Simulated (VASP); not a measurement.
# Na3In (Fm-3m) in VASP: notebook

Na3In is run at these levels: PBEsol+D3(BJ), LDA, PBEsol; tasks: single point, relaxation of cell and atoms.

Everything below comes from runs of VASP 6.6.1. Logs are shortened: lines on timing, memory, paths and dates and some standing lists are left out, and cuts for length are marked.

## Step 1: The cell of the first run

It takes space group Fm-3m (No. 225, cubic). Conventional cell: a = 7.521 Å, b = 7.521 Å, c = 7.521 Å, α = 90.00°, β = 90.00°, γ = 90.00°. Within 4.3 Å of Na (site symmetry -43m) lie 10 Na at 3.26 to 3.76 Å and 4 In at 3.26 Å. Na (site symmetry m-3m) has 8 Na at 3.26 Å and 6 In at 3.76 Å within 4.3 Å. In (site symmetry m-3m) has 14 Na at 3.26 to 3.76 Å within 4.3 Å.

## Step 2: Single point, PBEsol+D3(BJ)

The input, INCAR:

```
  PREC = Accurate
  ENCUT = 500
  EDIFF = 1E-6
  ISMEAR = -1
  SIGMA = 0.1
  LREAL = False
  LASPH = True
  NELM = 120
  ALGO = Normal
  ISIF = 2
  LWAVE = False
  LCHARG = True
  GGA = PS
  IVDW = 12
  LELF = True
  LVHAR = True
  NBANDS = 25
  GGA_COMPAT = False
```

The input, KPOINTS:

```
Automatic mesh
0
Gamma
  6 6 6
```

The input, POSCAR:

```
Na3In
1.0
    0.0000000000      3.7607475332      3.7607475332
    3.7607475332      0.0000000000      3.7607475332
    3.7607475332      3.7607475332      0.0000000000
Na In
3 1
Direct
    0.2500000000      0.2500000000      0.2500000000
    0.7500000000      0.7500000000      0.7500000000
    0.5000000000      0.5000000000      0.5000000000
    0.0000000000      0.0000000000      0.0000000000
```

Potentials or basis: VASP PAW PBE potentials, release 64 (Na_pv, In_d).

The run is started by

```console
$ cat potpaw_PBE.64/Na_pv/POTCAR potpaw_PBE.64/In_d/POTCAR > POTCAR
$ mpirun -np 1 vasp_std > vasp.out
```

OUTCAR:

```text
PREC = Accurate
   ENCUT = 500
   EDIFF = 1E-6
   ISMEAR = -1
   LREAL = False
   LASPH = True
   NELM = 120
   ISIF = 2
   GGA = PS
   IVDW = 12
 IVDW          = 12

 ion  position               nearest neighbor table
   1  0.250  0.250  0.250-   4 3.26   4 3.26   4 3.26   4 3.26
   2  0.750  0.750  0.750-   4 3.26   4 3.26   4 3.26   4 3.26
   3  0.500  0.500  0.500-
   4  0.000  0.000  0.000-   2 3.26   2 3.26   2 3.26   1 3.26   2 3.26   1 3.26   1 3.26   1 3.26

  LATTYP: Found a face centered cubic cell.
 ALAT       =     7.5214950664

  Lattice vectors:

 A1 = (   0.0000000000,   3.7607475332,   3.7607475332)
 A2 = (   3.7607475332,   0.0000000000,   3.7607475332)
 A3 = (   3.7607475332,   3.7607475332,   0.0000000000)

Analysis of symmetry for initial positions (statically):
=====================================================================
 Subroutine PRICEL returns:
 Original cell was already a primitive cell.

 Routine SETGRP: Setting up the symmetry group for a
 face centered cubic supercell.

 Subroutine GETGRP returns: Found 48 space group operations
 (whereof 48 operations were pure point group operations)
 out of a pool of 48 trial point group operations.

The static configuration has the point symmetry O_h .

Analysis of symmetry for dynamics (positions and initial velocities):
=====================================================================
 Subroutine PRICEL returns:
 Original cell was already a primitive cell.

 Routine SETGRP: Setting up the symmetry group for a
 face centered cubic supercell.

 Subroutine GETGRP returns: Found 48 space group operations
 (whereof 48 operations were pure point group operations)
 out of a pool of 48 trial point group operations.

The dynamic configuration has the point symmetry O_h .

 Subroutine INISYM returns: Found 48 space group operations
 (whereof 48 operations are pure point group operations),
 and found     1 'primitive' translations

----------------------------------------------------------------------------------------

                                     Primitive cell

  volume of cell :     106.3782

  direct lattice vectors                    reciprocal lattice vectors
     0.000000000  3.760747533  3.760747533    -0.132952291  0.132952291  0.132952291
     3.760747533  0.000000000  3.760747533     0.132952291 -0.132952291  0.132952291
     3.760747533  3.760747533  0.000000000     0.132952291  0.132952291 -0.132952291

  length of vectors
[... 76 lines left out ...]
   NELM   =    120;   NELMIN=  2; NELMDL= -5     # of ELM steps
   EDIFF  = 0.1E-05   stopping-criterion for ELM
   LREAL  =      F    real-space projection
   EDIFFG = 0.1E-04   stopping-criterion for IOM
   NSW    =      0    number of steps for IOM
   IBRION =     -1    ionic relax: 0-MD 1-quasi-New 2-CG
   NFREE  =      0    steps in history (QN), initial steepest desc. (CG)
   ISIF   =      2    stress and relaxation
   ISYM   =      2    0-nonsym 1-usesym 2-fastsym
   POTIM  = 0.5000    time-step for ionic-motion
   TEBEG  =    0.0;   TEEND  =   0.0 temperature during run
   PSTRESS=    0.0 pullay stress
   NELECT =      34.0000    total number of electrons
   NUPDOWN=      -1.0000    fix difference up-down
   EMIN   =  10.00;   EMAX   =-10.00  energy-range for DOS
   EFERMI =   0.00;   METHOD = LEGACY
   ISMEAR =    -1;   SIGMA  =   0.10  broadening in eV -4-tet -1-fermi 0-gaus
   EFERMI_NEDOS =   21; number of points for ismear=-14 and -15
   IALGO  =     38    algorithm
   IMIX   =      4    mixing-type and parameters
     AMIX     =   0.40;   BMIX     =  1.00
     AMIX_MAG =   1.60;   BMIX_MAG =  1.00
  volume/ion in A,a.u.               =      26.59       179.47
  Fermi-wavevector in a.u.,A,eV,Ry     =   1.119310  2.115189 17.046118  1.252854
  Thomas-Fermi vector in A             =   2.255948
   LORBIT       =      0    0 simple, 1 ext, 2 COOP (PROOUT), +10 PAW based schemes
   GGA     = PS    functional components
   LHFCALC =     F    Hartree Fock is set to
   AEXX    =    0.0000 exact exchange contribution
   IVDW    =    12    specifies the selected vdW correction
   LEPSILON=     F    determine dielectric tensor
   LRPA    =     F    only Hartree local field effects (RPA)
 non-spin polarized calculation
  energy-cutoff  :      500.00
  volume of cell :      106.38
 maximum number of plane-waves:      2733
   NGX = 19   NGY = 19   NGZ = 19

 number of electron      33.9999989 magnetization

 Free energy of the ion-electron system (eV)
  ---------------------------------------------------
  ext. energy  EPLUGINS =         0.00000000
  ---------------------------------------------------
  free energy    TOTEN  =        -7.33224697 eV

  energy without entropy =       -7.25311036  energy(sigma->0) =       -7.29267867

 E-fermi :   2.5028     XC(G=0):  -8.1793

 val. band max:        2.4547307785   @ k =   0.5000   0.3333   0.0000
 cond. band min:       2.5200931914   @ k =   0.3333   0.3333   0.0000
 fundamental gap:      0.0653624129
 Fermi energy:         2.5028466894

 k-point     1 :       0.0000    0.0000    0.0000
  band No.  band energies     occupation
      1     -22.0619      2.00000
      2     -22.0619      2.00000
      3     -22.0619      2.00000
      4     -21.6536      2.00000
      5     -21.6536      2.00000
      6     -21.6536      2.00000
[... 437 lines left out ...]
     24      10.1840      0.00000
     25      11.1114      0.00000

------------------------ aborting loop because EDIFF is reached ----------------------------------------

 Edisp (eV)   -0.96825

 E8    (eV) :    -0.6911

  FORCE on cell =-STRESS in cart. coord.  units (eV):
  Direction    XX          YY          ZZ          XY          YZ          ZX
  --------------------------------------------------------------------------------------
  -------------------------------------------------------------------------------------
  Total       0.00723     0.00723     0.00723     0.00000     0.00000     0.00000
  in kB       0.10897     0.10897     0.10897     0.00000     0.00000     0.00000
  external pressure =        0.11 kB  Pullay stress =        0.00 kB

 VOLUME and BASIS-vectors are now :
 -----------------------------------------------------------------------------
  energy-cutoff  :      500.00
  volume of cell :      106.38
      direct lattice vectors                 reciprocal lattice vectors
     0.000000000  3.760747533  3.760747533    -0.132952291  0.132952291  0.132952291
     3.760747533  0.000000000  3.760747533     0.132952291 -0.132952291  0.132952291
     3.760747533  3.760747533  0.000000000     0.132952291  0.132952291 -0.132952291

 POSITION                                       TOTAL-FORCE (eV/Angst)
 -----------------------------------------------------------------------------------
      1.88037      1.88037      1.88037         0.000000      0.000000      0.000000
      5.64112      5.64112      5.64112        -0.000000     -0.000000     -0.000000
      3.76075      3.76075      3.76075        -0.000000      0.000000     -0.000000
      0.00000      0.00000      0.00000        -0.000000      0.000000     -0.000000
 -----------------------------------------------------------------------------------
    total drift:                               -0.000000      0.000000      0.000000

  FREE ENERGIE OF THE ION-ELECTRON SYSTEM (eV)
  ---------------------------------------------------
  free  energy   TOTEN  =        -8.3004927712 eV

  energy  without entropy=       -8.2213561574  energy(sigma->0) =       -8.26092446
```

Run time: 32 s. Hardware: 1 thread of Intel Xeon Platinum 8259CL at 2.50GHz (Skylake/Cascade Lake), shared host; peak memory 0.25 GiB.

What came out:

| Property | Result |
| --- | --- |
| Free energy | -8.3005 eV |
| Pressure | 0.0 GPa |
| Band gap on the k mesh | zero (bands 17 and 18 overlap by 2.15 eV) |
| Dispersion energy per atom | -0.242 eV |

Levels at points of the mesh, in eV from the Fermi level:
| k point | band 14 | band 15 | band 16 | band 17 | band 18 | band 19 |
| --- | --- | --- | --- | --- | --- | --- |
| (0.00, 0.00, 0.00) | -14.23 | -6.11 | 1.25 | 1.25 | 1.25 | 1.79 |
| (0.50, 0.00, 0.00) | -14.22 | -5.14 | -2.49 | 0.81 | 0.81 | 2.23 |
| (0.50, 0.50, 0.00) | -14.22 | -4.83 | -2.02 | -0.23 | -0.23 | 0.63 |

Caveat: the PAW data sets were made with another functional, which shifts forces and pressure a little; spin-orbit coupling is left out, which moves the levels of the heavy elements.

## Step 3: Single point, LDA

This run uses another cell than the first one, of 26.89 Å³/atom.

The input, INCAR:

```
SYSTEM = Na3In
ALGO     = Normal         ! electronic algorithm
EDIFF    = 1E-6           ! SCF threshold, eV
ENCUT    = 500            ! plane-wave cutoff, eV
GGA_COMPAT= .FALSE.      
ISIF     = 2              ! what is computed and relaxed
ISMEAR   = -1             ! smearing method
LASPH    = .TRUE.         ! aspherical terms in the spheres
LCHARG   = .FALSE.        ! write CHGCAR
LREAL    = .FALSE.        ! projectors in reciprocal space
LWAVE    = .FALSE.        ! write WAVECAR
NBANDS   = 25             ! bands
NELM     = 120            ! most SCF steps
PREC     = Accurate       ! precision mode
SIGMA    = 0.1            ! smearing width, eV
```

The input, KPOINTS:

```
k-points
0
G
  6 6 6
  0 0 0
```

The input, POSCAR:

```
Na3In
1.0
    0.0000000000      3.7748134302      3.7748134302
    3.7748134302      0.0000000000      3.7748134302
    3.7748134302      3.7748134302      0.0000000000
Na In
3 1
Direct
    0.2500000000      0.2500000000      0.2500000000
    0.7500000000      0.7500000000      0.7500000000
    0.5000000000      0.5000000000      0.5000000000
    0.0000000000      0.0000000000      0.0000000000
```

Potentials or basis: VASP PAW LDA potentials, release 64 (Na_pv, In_d).

The run is started by

```console
$ cat potpaw_LDA.64/Na_pv/POTCAR potpaw_LDA.64/In_d/POTCAR > POTCAR
$ mpirun -np 1 vasp_std > vasp.out
```

Run time: 29 s. Hardware: 1 thread of Intel Xeon Platinum 8259CL at 2.50GHz (Skylake/Cascade Lake), shared host; peak memory 0.21 GiB.

Results (log left out):

* Free energy: -7.8667 eV
* Pressure: 0.0 GPa
* Band gap on the k mesh: zero (bands 17 and 18 overlap by 2.12 eV)

Levels at points of the mesh, in eV from the Fermi level:
```csv
k point,band 14,band 15,band 16,band 17,band 18,band 19
"(0.00, 0.00, 0.00)",-14.23,-6.11,1.24,1.24,1.24,1.63
"(0.50, 0.00, 0.00)",-14.23,-5.16,-2.48,0.80,0.80,2.13
"(0.50, 0.50, 0.00)",-14.23,-4.86,-2.01,-0.21,-0.21,0.58
```

Caveat: spin-orbit coupling is left out, which moves the levels of the heavy elements.

## Step 4: Single point, PBEsol

This run uses another cell than the first one, of 29.00 Å³/atom.

The input, INCAR:

```
SYSTEM = Na3In
ALGO = Normal
EDIFF = 1E-6
ENCUT = 500
GGA = PS
GGA_COMPAT = .False.
ISIF = 2
ISMEAR = -1
LASPH = .True.
LCHARG = .False.
LREAL = .False.
LWAVE = .False.
NBANDS = 25
NELM = 120
PREC = Accurate
SIGMA = 0.1
```

The input, KPOINTS:

```
k-points
0
Gamma
  6 6 6
  0 0 0
```

The input, POSCAR:

```
Na3In
1.0
    0.0000000000      3.8709723733      3.8709723733
    3.8709723733      0.0000000000      3.8709723733
    3.8709723733      3.8709723733      0.0000000000
Na In
3 1
Direct
    0.2500000000      0.2500000000      0.2500000000
    0.7500000000      0.7500000000      0.7500000000
    0.5000000000      0.5000000000      0.5000000000
    0.0000000000      0.0000000000      0.0000000000
```

Potentials or basis: VASP PAW PBE potentials, release 64 (Na_pv, In_d).

The run is started by

```console
$ cat potpaw_PBE.64/Na_pv/POTCAR potpaw_PBE.64/In_d/POTCAR > POTCAR
$ mpirun -np 1 vasp_std > vasp.out
```

OUTCAR:

```text
SYSTEM = Na3In
   EDIFF = 1E-6
   ENCUT = 500
   GGA = PS
   ISIF = 2
   ISMEAR = -1
   LASPH = .True.
   LREAL = .False.
   NELM = 120
   PREC = Accurate

 ion  position               nearest neighbor table
   1  0.250  0.250  0.250-   4 3.35   4 3.35   4 3.35   4 3.35
   2  0.750  0.750  0.750-   4 3.35   4 3.35   4 3.35   4 3.35
   3  0.500  0.500  0.500-
   4  0.000  0.000  0.000-   1 3.35   2 3.35   2 3.35   2 3.35   2 3.35   1 3.35   1 3.35   1 3.35

  LATTYP: Found a face centered cubic cell.
 ALAT       =     7.7419447466

  Lattice vectors:

 A1 = (   0.0000000000,   3.8709723733,   3.8709723733)
 A2 = (   3.8709723733,   0.0000000000,   3.8709723733)
 A3 = (   3.8709723733,   3.8709723733,   0.0000000000)

Analysis of symmetry for initial positions (statically):
=====================================================================
 Subroutine PRICEL returns:
 Original cell was already a primitive cell.

 Routine SETGRP: Setting up the symmetry group for a
 face centered cubic supercell.

 Subroutine GETGRP returns: Found 48 space group operations
[... 156 lines left out ...]

  energy without entropy =       -7.29581573  energy(sigma->0) =       -7.33581999

 E-fermi :   2.0758     XC(G=0):  -7.8731

 val. band max:        2.0403399101   @ k =   0.5000   0.3333   0.0000
 cond. band min:       2.0979419186   @ k =   0.5000   0.3333   0.1667
 fundamental gap:      0.0576020085
 Fermi energy:         2.0757518141

 k-point     1 :       0.0000    0.0000    0.0000
  band No.  band energies     occupation
      1     -22.5458      2.00000
      2     -22.5458      2.00000
      3     -22.5458      2.00000
      4     -22.1542      2.00000
      5     -22.1542      2.00000
      6     -22.1542      2.00000
[... 437 lines left out ...]
     24       9.2564      0.00000
     25      10.1583      0.00000

------------------------ aborting loop because EDIFF is reached ----------------------------------------

  FORCE on cell =-STRESS in cart. coord.  units (eV):
  Direction    XX          YY          ZZ          XY          YZ          ZX
  --------------------------------------------------------------------------------------
  -------------------------------------------------------------------------------------
  Total       -0.0080250     -0.0080250     -0.0080250      0.0000000      0.0000000     -0.0000000
  in kB       -0.1108319     -0.1108319     -0.1108319      0.0000000      0.0000000     -0.0000000
  external PRESSURE =      -0.1108319 kB  Pullay stress =       0.0000000 kB

 VOLUME and BASIS-vectors are now :
 -----------------------------------------------------------------------------
  energy-cutoff  :      500.00
  volume of cell :      116.01
      direct lattice vectors                 reciprocal lattice vectors
     0.000000000  3.870972373  3.870972373    -0.129166512  0.129166512  0.129166512
     3.870972373  0.000000000  3.870972373     0.129166512 -0.129166512  0.129166512
     3.870972373  3.870972373  0.000000000     0.129166512  0.129166512 -0.129166512

 POSITION                                       TOTAL-FORCE (eV/Angst)
 -----------------------------------------------------------------------------------
      1.93549      1.93549      1.93549         0.000000     -0.000000     -0.000000
      5.80646      5.80646      5.80646        -0.000000      0.000000     -0.000000
      3.87097      3.87097      3.87097         0.000000      0.000000      0.000000
      0.00000      0.00000      0.00000         0.000000      0.000000      0.000000
 -----------------------------------------------------------------------------------
    total drift:                               -0.000000      0.000000      0.000000

  FREE ENERGIE OF THE ION-ELECTRON SYSTEM (eV)
  ---------------------------------------------------
  free  energy   TOTEN  =        -7.3758242475 eV

  energy  without entropy=       -7.2958157283  energy(sigma->0) =       -7.33581999
```

Wall time 33 s (1 thread of Intel Xeon Platinum 8259CL at 2.50GHz (Skylake/Cascade Lake), shared host); peak memory 0.24 GiB.

Results:

```yaml
Free_energy: -7.3758 eV
Pressure: 0.0 GPa
Band_gap_on_the_k_mesh: zero (bands 17 and 18 overlap by 2.04 eV)
```

Caveat: the PAW data sets were made with another functional, which shifts forces and pressure a little; spin-orbit coupling is left out, which moves the levels of the heavy elements.

## Step 5: Relaxation of cell and atoms, PBEsol+D3(BJ)

This run uses another cell than the first one, of 29.44 Å³/atom.

The input, INCAR:

```
PREC = Accurate
ENCUT = 500
EDIFF = 1E-7
ISMEAR = -1
SIGMA = 0.1
LREAL = False
LASPH = True
NELM = 120
ALGO = Normal
ISIF = 3
LWAVE = False
LCHARG = False
GGA = PS
IVDW = 12
IBRION = 2
NSW = 80
EDIFFG = -0.02
GGA_COMPAT = False
NELMIN = 4
```

The input, KPOINTS:

```
Automatic mesh
0
Gamma
  6 6 6
```

The input, POSCAR:

```
Na3In
1.0
    0.0000000000      3.8904590000      3.8904590000
    3.8904590000      0.0000000000      3.8904590000
    3.8904590000      3.8904590000      0.0000000000
Na In
3 1
Direct
    0.2500000000      0.2500000000      0.2500000000
    0.7500000000      0.7500000000      0.7500000000
    0.5000000000      0.5000000000      0.5000000000
    0.0000000000      0.0000000000      0.0000000000
```

The run is started by

```console
$ cat potpaw_PBE.64/Na_pv/POTCAR potpaw_PBE.64/In_d/POTCAR > POTCAR
$ mpirun -np 1 vasp_std > vasp.out
```

It took 100 s on 1 thread of Intel Xeon Platinum 8259CL at 2.50GHz (Skylake/Cascade Lake), shared host; peak memory 0.27 GiB.

It converged, with:

```yaml
Free_energy: -8.3024 eV
Relaxed_volume: 26.54 Å³/atom
Relaxed_cell: a = 5.315 Å, b = 5.315 Å, c = 5.315 Å, α = 60.00°, β = 60.00°, γ = 60.00°
Space_group_after_relaxing_to_0.1_Å: Fm-3m (No. 225)
Energy_gained_by_relaxing: 14.3 meV/atom
Ionic_steps: 4
Pressure_after_relaxing: 0.0 GPa
Band_gap_on_the_k_mesh: zero (bands 17 and 18 overlap by 2.15 eV)
Dispersion_energy_per_atom: -0.243 eV
```

The path:
```csv
step,energy change (eV),largest force (eV/Å),pressure (GPa),volume (Å³)
1,0.0000,0.0000,-1.46,117.77
2,-0.0348,0.0000,-0.99,113.26
3,-0.0566,0.0000,-0.21,107.54
4,-0.0574,0.0000,0.03,106.16
```

Final structure:
```
CELL_PARAMETERS angstrom
0.00000 3.75816 3.75816
3.75816 0.00000 3.75816
3.75816 3.75816 0.00000
ATOMIC_POSITIONS crystal
Na 0.25000 0.25000 0.25000
Na 0.75000 0.75000 0.75000
Na 0.50000 0.50000 0.50000
In 0.00000 0.00000 0.00000
```

Levels at points of the mesh, in eV from the Fermi level:
```csv
k point,band 14,band 15,band 16,band 17,band 18,band 19
"(0.00, 0.00, 0.00)",-14.23,-6.12,1.25,1.25,1.25,1.80
"(0.50, 0.00, 0.00)",-14.22,-5.15,-2.49,0.81,0.81,2.24
"(0.50, 0.50, 0.00)",-14.22,-4.83,-2.02,-0.23,-0.23,0.63
```

Caveat: the PAW data sets were made with another functional, which shifts forces and pressure a little; spin-orbit coupling is left out, which moves the levels of the heavy elements.

## Step 6: Overview

| task | level | potentials or basis | cell | gap on the mesh (eV) | pressure (GPa) |
| --- | --- | --- | --- | --- | --- |
| single point | PBEsol+D3(BJ) | VASP PAW PBE potentials, release 64 (Na_pv, In_d) | a = 5.319 Å, angles 60.0°, 4 atoms | none | 0.0 |
| single point | LDA | VASP PAW LDA potentials, release 64 (Na_pv, In_d) | a = 5.338 Å, angles 60.0°, 4 atoms | none | 0.0 |
| single point | PBEsol | VASP PAW PBE potentials, release 64 (Na_pv, In_d) | a = 5.474 Å, angles 60.0°, 4 atoms | none | 0.0 |
| relaxation of cell and atoms | PBEsol+D3(BJ) | VASP PAW PBE potentials, release 64 (Na_pv, In_d) | relaxed from a = 5.502 Å, angles 60.0°, 4 atoms | none | 0.0 |

Alike in all rows: no spin polarisation; k mesh 6 × 6 × 6; cutoff (eV) 500; smearing fermi-dirac 0.1 eV.

Caveats: spin-orbit coupling is left out, which moves the levels of the heavy elements; the PAW data sets were made with another functional, which shifts forces and pressure a little (at least some runs).

Total energies depend on the potentials used, so only differences within one code and one set of settings carry meaning.

The gap in the log of VASP goes by the Fermi energy; the results here count the filled bands.